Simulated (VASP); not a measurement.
Sr2Cu3Br2O4, 11 atoms in the cell. It takes space group I4/mmm (No. 139, tetragonal). The conventional cell has a = 5.489 Å, b = 5.489 Å, c = 13.306 Å, α = 90.00°, β = 90.00°, γ = 90.00°. Sr (site symmetry 4mm) has 4 O at 2.61 Å as nearest neighbours. Br (site symmetry -4m2) has 4 Sr at 3.17 Å and 2 Cu at 3.33 Å as nearest neighbours. Around Cu (site symmetry 4/mmm) lie 4 O at 1.94 Å. Around Cu (site symmetry mmm) lie 4 O at 1.94 Å. O (site symmetry m2m) has 3 Cu at 1.94 Å as nearest neighbours. 

| Quantity | Value |
| --- | --- |
| Program | VASP 6.6.1 |
| Task | single point |
| Functional | PBE |
| Potentials or basis | VASP PAW PBE potentials, release 64 (Sr_sv, Br, Cu, O) |
| Cutoff | 520 eV |
| k mesh | 7 × 7 × 7 |
| Occupations | fermi-dirac, width 0.05 eV |
| Spin | no spin polarisation |
| Further INCAR settings | ALGO = Normal; EDIFF = 1e-07; NBANDS = 56 |

Potentials or basis: VASP PAW PBE potentials, release 64 (Sr_sv, Br, Cu, O).

Command:

```console
$ cat potpaw_PBE.64/Sr_sv/POTCAR potpaw_PBE.64/Br/POTCAR potpaw_PBE.64/Cu/POTCAR potpaw_PBE.64/O/POTCAR > POTCAR
$ mpirun -np 1 vasp_std > vasp.out
```

Hardware: 1 thread of AMD EPYC 9R45 96-Core Processor (Zen 5) (shared host).

Task: Estimate the wall time of this run.

Result: It took 19 min on 1 thread of AMD EPYC 9R45 96-Core Processor (Zen 5), with other jobs on the host, peak memory 0.74 GiB. Counts: scf iterations 22, k points 40.
